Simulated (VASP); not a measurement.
# BiO (R3m) in VASP: settings compared

One crystal, BiO, is run at these levels: PBE, PBEsol; tasks: phonons, equation of state.

Everything below comes from runs of VASP 6.6.1. Logs are shortened: lines on timing, memory, paths and dates and some standing lists are left out, and cuts for length are marked.

### Step 1. The crystal as given

Symmetry: R3m, No. 160, trigonal system. Conventional cell: a = 4.000 Å, b = 4.000 Å, c = 9.367 Å, α = 90.00°, β = 90.00°, γ = 120.00°. Bi (site symmetry 3m) has 4 O at 2.41 to 2.44 Å as nearest neighbours. O (site symmetry 3m) is surrounded by 4 Bi at 2.41 to 2.44 Å.

The cell comes from a database or a generator and needn't be the stable form of this composition.

### Step 2. Phonons, PBE

POSCAR reads:

```
BiO
1.0
    1.9998985427      1.1546419620      3.1223286876
   -1.9998985427      1.1546419620      3.1223286876
    0.0000000000     -2.3092839240      3.1223286876
Bi O
1 1
Direct
    0.0072720000      0.0072720000      0.0072720000
    0.2677280000      0.2677280000      0.2677280000
```

INCAR.step1 reads:

```
PREC = Accurate
ENCUT = 600
EDIFF = 1E-8
ISMEAR = -1
SIGMA = 0.05
LREAL = False
LASPH = True
NELM = 60
ALGO = Fast
ISIF = 3
LWAVE = False
LCHARG = False
GGA = PE
IBRION = 2
NSW = 40
EDIFFG = -0.002
KPAR = 2
```

INCAR.step2 reads:

```
PREC = Accurate
ENCUT = 600
EDIFF = 1E-8
ISMEAR = -1
SIGMA = 0.05
LREAL = False
LASPH = True
NELM = 60
ALGO = Fast
ISIF = 2
LWAVE = False
LCHARG = False
GGA = PE
IBRION = 6
NFREE = 2
POTIM = 0.015
NSW = 1
KPAR = 2
```

KPOINTS reads:

```
regular mesh
0
Gamma
  8 8 8
```

Potentials or basis: VASP PAW PBE potentials, release 64 (Bi_d, O).

The run is started by

```console
cat potpaw_PBE.64/Bi_d/POTCAR potpaw_PBE.64/O/POTCAR > POTCAR
cp INCAR.step1 INCAR
mpirun -np 2 vasp_std > vasp.out
cp CONTCAR POSCAR
cp INCAR.step2 INCAR
mpirun -np 2 vasp_std > vasp.out
```

OUTCAR:

```text
PREC = Accurate
   ENCUT = 600
   EDIFF = 1E-8
   ISMEAR = -1
   LREAL = False
   LASPH = True
   NELM = 60
   ISIF = 2
   GGA = PE
   IBRION = 6
   NFREE = 2
   POTIM = 0.015
   NSW = 1

 ion  position               nearest neighbor table
   1  0.009  0.009  0.009-   2 2.41   2 2.41   2 2.41   2 2.43
   2  0.266  0.266  0.266-   1 2.41   1 2.41   1 2.41   1 2.43

  LATTYP: Found a trigonal (rhomboedric) cell.
 ALAT       =     3.9065528068
 COS(alpha) =     0.4779839194

  Lattice vectors:

 A1 = (   1.9958166537,   1.1522852823,   3.1543793914)
 A2 = (  -1.9958166537,   1.1522852823,   3.1543793914)
 A3 = (   0.0000000000,  -2.3045705646,   3.1543793914)

Analysis of symmetry for initial positions (statically):
=====================================================================
 Subroutine PRICEL returns:
 Original cell was already a primitive cell.

 Routine SETGRP: Setting up the symmetry group for a
 trigonal (rhombohedral) supercell.

 Subroutine GETGRP returns: Found  6 space group operations
 (whereof  6 operations were pure point group operations)
 out of a pool of 12 trial point group operations.

The static configuration has the point symmetry C_3v.

Analysis of symmetry for dynamics (positions and initial velocities):
=====================================================================
 Subroutine PRICEL returns:
 Original cell was already a primitive cell.

 Routine SETGRP: Setting up the symmetry group for a
 trigonal (rhombohedral) supercell.

 Subroutine GETGRP returns: Found  6 space group operations
 (whereof  6 operations were pure point group operations)
 out of a pool of 12 trial point group operations.

The dynamic configuration has the point symmetry C_3v.

 Subroutine INISYM returns: Found  6 space group operations
 (whereof  6 operations are pure point group operations),
 and found     1 'primitive' translations

----------------------------------------------------------------------------------------

                                     Primitive cell

  volume of cell :      43.5257

  direct lattice vectors                    reciprocal lattice vectors
     1.995816654  1.152285282  3.154379391     0.250524014  0.144640107  0.105673190
    -1.995816654  1.152285282  3.154379391    -0.250524014  0.144640107  0.105673190
     0.000000000 -2.304570565  3.154379391     0.000000000 -0.289280214  0.105673190

  length of vectors
     3.906552807  3.906552807  3.906552807     0.307977053  0.307977053  0.307977053

  position of ions in fractional coordinates (direct lattice)
     0.008895000  0.008895000  0.008895000
     0.266105000  0.266105000  0.266105000

  ion indices of the primitive-cell ions
   primitive index   ion index
                 1           1
                 2           2

----------------------------------------------------------------------------------------

 KPOINTS: regular mesh

Automatic generation of k-mesh.
 Grid dimensions read from file:
 generate k-points for:    8    8    8

 Generating k-lattice:

  Cartesian coordinates                     Fractional coordinates (reciprocal lattice)
     0.031315502  0.018080013  0.013209149     0.125000000  0.000000000 -0.000000000
    -0.031315502  0.018080013  0.013209149     0.000000000  0.125000000 -0.000000000
     0.000000000 -0.036160027  0.013209149    -0.000000000 -0.000000000  0.125000000

  Length of vectors
     0.038497132  0.038497132  0.038497132

  Shift w.r.t. Gamma in fractional coordinates (k-lattice)
     0.000000000  0.000000000  0.000000000

 Subroutine IBZKPT returns following result:
 ===========================================

 Found     65 irreducible k-points:

 Following reciprocal coordinates:
            Coordinates               Weight
  0.000000  0.000000  0.000000      1.000000
  0.125000  0.000000  0.000000      6.000000
  0.250000  0.000000  0.000000      6.000000
  0.375000  0.000000 -0.000000      6.000000
  0.500000  0.000000  0.000000      3.000000
  0.125000  0.125000  0.000000      6.000000
[... 16 lines left out ...]
  0.250000  0.125000  0.125000      6.000000
  0.375000  0.125000  0.125000      6.000000
 [... further k-points ...]
   k-points           NKPTS =     65   k-points in BZ     NKDIM =     65   number of bands    NBANDS=     14
   number of dos      NEDOS =    301   number of ions     NIONS =      2
   total plane-waves  NPLWV =  32768
   dimension x,y,z NGX =    32 NGY =   32 NGZ =   32
   dimension x,y,z NGXF=    64 NGYF=   64 NGZF=   64
   ions per type =               1   1
   NGX,Y,Z   is equivalent  to a cutoff of  13.62, 13.62, 13.62 a.u.
   NGXF,Y,Z  is equivalent  to a cutoff of  27.24, 27.24, 27.24 a.u.
 SYSTEM =  unknown system
   PREC   = accura    normal or accurate (medium, high low for compatibility)
   ISTART =      0    job   : 0-new  1-cont  2-samecut
   ICHARG =      2    charge: 1-file 2-atom 10-const
   ISPIN  =      1    spin polarized calculation?
   LNONCOLLINEAR =      F non collinear calculations
   LSORBIT =      F    spin-orbit coupling
   LASPH  =      T    aspherical Exc in radial PAW
   ENCUT  =  600.0 eV  44.10 Ry    6.64 a.u.   7.80  7.80  7.80*2*pi/ulx,y,z
   NELM   =     60;   NELMIN=  2; NELMDL=  0     # of ELM steps
   EDIFF  = 0.1E-07   stopping-criterion for ELM
   LREAL  =      F    real-space projection
   EDIFFG = 0.1E-06   stopping-criterion for IOM
   NSW    =     61    number of steps for IOM
   IBRION =      6    ionic relax: 0-MD 1-quasi-New 2-CG
   NFREE  =      2    steps in history (QN), initial steepest desc. (CG)
   ISIF   =      2    stress and relaxation
   ISYM   =      2    0-nonsym 1-usesym 2-fastsym
   POTIM  = 0.0150    time-step for ionic-motion
   TEBEG  =    0.0;   TEEND  =   0.0 temperature during run
   PSTRESS=    0.0 pullay stress
   NELECT =      21.0000    total number of electrons
   NUPDOWN=      -1.0000    fix difference up-down
   EMIN   =  10.00;   EMAX   =-10.00  energy-range for DOS
   EFERMI =   0.00;   METHOD = LEGACY
   ISMEAR =    -1;   SIGMA  =   0.05  broadening in eV -4-tet -1-fermi 0-gaus
   EFERMI_NEDOS =   21; number of points for ismear=-14 and -15
   IALGO  =     68    algorithm
   IMIX   =      4    mixing-type and parameters
     AMIX     =   0.40;   BMIX     =  1.00
     AMIX_MAG =   1.60;   BMIX_MAG =  1.00
  volume/ion in A,a.u.               =      21.76       146.86
  Fermi-wavevector in a.u.,A,eV,Ry     =   1.284003  2.426414 22.431426  1.648663
  Thomas-Fermi vector in A             =   2.416222
   LORBIT       =      0    0 simple, 1 ext, 2 COOP (PROOUT), +10 PAW based schemes
   GGA     = PE    functional components
   LHFCALC =     F    Hartree Fock is set to
   AEXX    =    0.0000 exact exchange contribution
   IVDW    =     0    specifies the selected vdW correction
   LEPSILON=     F    determine dielectric tensor
   LRPA    =     F    only Hartree local field effects (RPA)
 finite differences with symmetry
 non-spin polarized calculation
 RMM-DIIS sequential band-by-band and
  energy-cutoff  :      600.00
  volume of cell :       43.53
 maximum number of plane-waves:      1463
   NGX = 15   NGY = 15   NGZ = 15

--------------------------------------- Ionic step        1  -------------------------------------------

 number of electron      21.0000000 magnetization

 Free energy of the ion-electron system (eV)
  ---------------------------------------------------
  ext. energy  EPLUGINS =         0.00000000
  ---------------------------------------------------
  free energy    TOTEN  =        -9.90328530 eV

  energy without entropy =       -9.89212758  energy(sigma->0) =       -9.89770644

------------------------ aborting loop because EDIFF is reached ----------------------------------------

  FORCE on cell =-STRESS in cart. coord.  units (eV):
  Direction    XX          YY          ZZ          XY          YZ          ZX
  --------------------------------------------------------------------------------------
  -------------------------------------------------------------------------------------
  Total        0.0012243      0.0012243     -0.0024436      0.0000000     -0.0000000      0.0000000
  in kB        0.0450676      0.0450676     -0.0899494      0.0000000     -0.0000000      0.0000000
  external PRESSURE =       0.0000619 kB  Pullay stress =       0.0000000 kB
[... 273 lines left out ...]
  energy  without entropy=       -9.8919790103  energy(sigma->0) =       -9.89754207

--------------------------------------- Ionic step        9  -------------------------------------------

 number of electron      21.0000000 magnetization

 Free energy of the ion-electron system (eV)
  ---------------------------------------------------
  ext. energy  EPLUGINS =         0.00000000
  ---------------------------------------------------
  free energy    TOTEN  =        -9.90315583 eV

  energy without entropy =       -9.89193997  energy(sigma->0) =       -9.89754790

 E-fermi :   6.6423     XC(G=0):  -9.7399

 val. band max:        6.5963320198   @ k =   0.3750   0.1250   0.0000
 cond. band min:       6.6752045833   @ k =  -0.2500   0.2500   0.1250
 fundamental gap:      0.0788725636
 Fermi energy:         6.6422524572

 k-point     1 :       0.0000    0.0000    0.0000
  band No.  band energies     occupation
      1     -17.2662      2.00000
      2     -17.2662      2.00000
      3     -17.2543      2.00000
      4     -17.2323      2.00000
      5     -17.2323      2.00000
      6     -13.0188      2.00000
      7      -3.7415      2.00000
      8       2.3038      2.00000
      9       2.3038      2.00000
     10       2.4340      2.00000
     11       8.6914      0.00000
     12       8.6914      0.00000
     13       8.9608      0.00000
     14      11.9163      0.00000
[... 375 lines left out ...]
 k-point    24 :       0.3750    0.1250    0.1250
  band No.  band energies     occupation
      1     -17.3109      2.00000
      2     -17.2506      2.00000
      3     -17.2487      2.00000
      4     -17.2312      2.00000
      5     -17.2131      2.00000
      6     -12.5478      2.00000
      7      -4.4148      2.00000
      8       1.3943      2.00000
      9       2.0004      2.00000
     10       2.7437      2.00000
     11       6.7737      0.13459
     12       8.6679      0.00000
     13       9.1620      0.00000
     14      14.3105      0.00000

 [... further k-points ...]

------------------------ aborting loop because EDIFF is reached ----------------------------------------

  FORCE on cell =-STRESS in cart. coord.  units (eV):
  Direction    XX          YY          ZZ          XY          YZ          ZX
  --------------------------------------------------------------------------------------
  -------------------------------------------------------------------------------------
  Total       -0.0112730     -0.0112730      0.0408173      0.0000000      0.0000000      0.0000000
  in kB       -0.4149568     -0.4149568      1.5024815      0.0000000      0.0000000      0.0000000
  external PRESSURE =       0.2241893 kB  Pullay stress =       0.0000000 kB
[... 17 lines left out ...]
  FREE ENERGIE OF THE ION-ELECTRON SYSTEM (eV)
  ---------------------------------------------------
  free  energy   TOTEN  =        -9.9031558336 eV

  energy  without entropy=       -9.8919399677  energy(sigma->0) =       -9.89754790

 INTERNAL STRAIN TENSORS FROM DISPLACED ATOMS
 ============================================

 INTERNAL STRAIN TENSOR FOR ION    1 for displacements in x,y,z  (eV/Angst):
          X           Y           Z          XY          YZ          ZX
  --------------------------------------------------------------------------------
  x     0.00000    -0.00000     0.00000    -1.90230     0.00000    -1.98049
  y    -1.90230     1.90230     0.00000     0.00000    -1.98048     0.00000
  z    -0.83967    -0.83967     2.68889     0.00000     0.00000     0.00000

 INTERNAL STRAIN TENSOR FOR ION    2 for displacements in x,y,z  (eV/Angst):
          X           Y           Z          XY          YZ          ZX
  --------------------------------------------------------------------------------
  x     0.00000    -0.00000    -0.00000     1.90444     0.00000     1.98392
  y     1.90444    -1.90444     0.00000     0.00000     1.98393    -0.00000
  z     0.84026     0.84026    -2.70997     0.00000     0.00000     0.00000

 Eigenvectors and eigenvalues of the dynamical matrix
 ----------------------------------------------------

   1 f  =    4.759722 THz    29.906213 2PiTHz  158.767223 cm-1    19.684618 meV
             X         Y         Z           dx          dy          dz
      0.000000  0.000000  0.084175    -0.000000    0.000000   -0.266540
      0.000000  0.000000  2.518188    -0.000000    0.000000    0.963824

   2 f  =    4.414590 THz    27.737687 2PiTHz  147.254873 cm-1    18.257269 meV
             X         Y         Z           dx          dy          dz
      0.000000  0.000000  0.084175    -0.000000   -0.265439   -0.000000
      0.000000  0.000000  2.518188     0.000000    0.964128    0.000000
[... 11 lines left out ...]
   5 f/i=    0.005678 THz     0.035675 2PiTHz    0.189391 cm-1     0.023482 meV
             X         Y         Z           dx          dy          dz
      0.000000  0.000000  0.084175     0.963635   -0.030829   -0.000000
      0.000000  0.000000  2.518188     0.265303   -0.008488    0.000000

   6 f/i=    0.005678 THz     0.035675 2PiTHz    0.189391 cm-1     0.023482 meV
             X         Y         Z           dx          dy          dz
      0.000000  0.000000  0.084175     0.030829    0.963635   -0.000000
      0.000000  0.000000  2.518188     0.008488    0.265303    0.000000

 ELASTIC MODULI CONTR FROM IONIC RELAXATION (kBar)
 Direction    XX          YY          ZZ          XY          YZ          ZX
 --------------------------------------------------------------------------------
 XX        -131.8704     94.1495     60.6128      0.0000   -117.6906      0.0000
 YY          94.1495   -131.8704     60.6128     -0.0000    117.6906     -0.0000
 ZZ          60.6128     60.6128   -194.7941      0.0000      0.0000      0.0000
 XY           0.0000     -0.0000      0.0000   -113.0100      0.0000   -117.6907
 YZ        -117.6906    117.6906      0.0000      0.0000   -122.5651      0.0000
 ZX           0.0000     -0.0000      0.0000   -117.6907      0.0000   -122.5652
 --------------------------------------------------------------------------------
```

Wall time 11 min (2 MPI ranks of AMD EPYC 7R13 (Zen 3), shared host); peak memory 0.41 GiB.

Results:

| Property | Result |
| --- | --- |
| Relaxed volume | 21.76 Å³/atom |
| Relaxed cell | a = 3.907 Å, b = 3.907 Å, c = 3.907 Å, α = 61.45°, β = 61.45°, γ = 61.45° |
| Space group after relaxing (to 0.05 Å) | R3m (No. 160) |
| Highest phonon frequency at Γ, LO-TO splitting left out | 159 cm⁻¹ |

The path:
| step | energy change (eV) | largest force (eV/Å) | pressure (GPa) | volume (Å³) |
| --- | --- | --- | --- | --- |
| 1 | 0.0000 | 0.0147 | 0.38 | 43.26 |
| 2 | -0.0002 | 0.0152 | -0.21 | 43.58 |
| 3 | -0.0003 | 0.0152 | -0.01 | 43.47 |
| 4 | -0.0003 | 0.0150 | -0.02 | 43.48 |
| 5 | -0.0003 | 0.0131 | -0.01 | 43.48 |
| 6 | -0.0003 | 0.0081 | -0.01 | 43.48 |
| 7 | -0.0004 | 0.0027 | 0.00 | 43.49 |
| 8 | -0.0004 | 0.0025 | 0.01 | 43.49 |
| 9 | -0.0005 | 0.0014 | 0.05 | 43.48 |
| 10 | -0.0005 | 0.0017 | 0.12 | 43.46 |
| 11 | -0.0005 | 0.0010 | 0.10 | 43.46 |
| 12 | -0.0005 | 0.0015 | 0.03 | 43.51 |
| 13 | -0.0005 | 0.0018 | 0.00 | 43.53 |

Final structure:
```
CELL_PARAMETERS angstrom
1.99582 1.15229 3.15438
-1.99582 1.15229 3.15438
0.00000 -2.30457 3.15438
ATOMIC_POSITIONS crystal
Bi 0.00890 0.00890 0.00890
O 0.26610 0.26610 0.26610
```

Phonon frequencies in cm⁻¹ (negative: imaginary):
| q point | frequencies |
| --- | --- |
| (0.000, 0.000, 0.000) | 0 0 0 147 147 159 |

Caveat: spin-orbit coupling is left out, which moves the levels of the heavy elements.

[end of part 1 of 2]
